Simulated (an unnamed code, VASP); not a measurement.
# NbRu: VASP beside the unnamed code

Contents of INCAR:

```
ALGO = Normal
EDIFF = 1E-6
ENCUT = 520
GGA = PE
ISIF = 2
ISMEAR = -1
LASPH = True
LCHARG = False
LREAL = False
LWAVE = False
NBANDS = 20
NELM = 100
PREC = Accurate
SIGMA = 0.03
```

The input KPOINTS:

```
k-points
0
Gamma
  11 11 11
```

File POSCAR:

```
NbRu
1.0
    3.1840000000      0.0000000000      0.0000000000
    0.0000000000      3.1840000000      0.0000000000
    0.0000000000      0.0000000000      3.1840000000
Nb Ru
1 1
Direct
    0.0000000000      0.0000000000      0.0000000000
    0.5000000000      0.5000000000      0.5000000000
```

Input for the unnamed code:

```yaml
crystal:
  lattice:
    - [3.184, 0.0, 0.0]
    - [0.0, 3.184, 0.0]
    - [0.0, 0.0, 3.184]
  atoms:
    - { symbol: Nb, position: [0.0, 0.0, 0.0] }
    - { symbol: Ru, position: [0.5, 0.5, 0.5] }
kpoints:
  mp_grid: { grid: [11, 11, 11] }
scf:
  occupations: { method: fermi_dirac, width: 0.03 }
hamiltonian:
  xc: pbe
  pseudopotentials:
    kind: all_electron
    lapw: { basis_error: 0.00025, muffin_tin_radii: { Ru: 1.158, Nb: 1.158 } }
output:
  forces: true
  stress: true
  eigenvalues: true
```

Alike in both runs: task single point; functional PBE; k mesh 11 × 11 × 11; occupations fermi-dirac, width 0.03 eV; no spin polarisation.

|  | VASP | unnamed code |
| --- | --- | --- |
| version | VASP 6.6.1 | unnamed code |
| potentials or method | VASP PAW PBE potentials, release 64 (Nb_sv, Ru_pv) | all-electron LAPW, scalar-relativistic |
| plane-wave cutoff (eV) | 520 | see its input |

|  | VASP | unnamed code | unnamed code less VASP |
| --- | --- | --- | --- |
| pressure (GPa) | -2.6 | -2.4 | +0.16 |

The unnamed code ran all-electron here, so the differences hold the error of VASP's frozen core and of both bases.

How long it took:

|  | VASP | unnamed code |
| --- | --- | --- |
| wall time | not given | 37 s |
| run on | 1 core | 1 thread |
| processor | Intel Xeon 6975P-C (Granite Rapids) | Arm Neoverse V1 |
| launch command | `mpirun -np 1 vasp_std > vasp.out` | `dft run input.yaml --threads 1 --pin off --max-ram 2048MiB --backend cpu --events-out ev --progress --plain --runs-dir out` |

Each time is that of a single run on a host shared with other jobs, which can slow it. A time includes anything else that the run computed. The unnamed code was a development build.
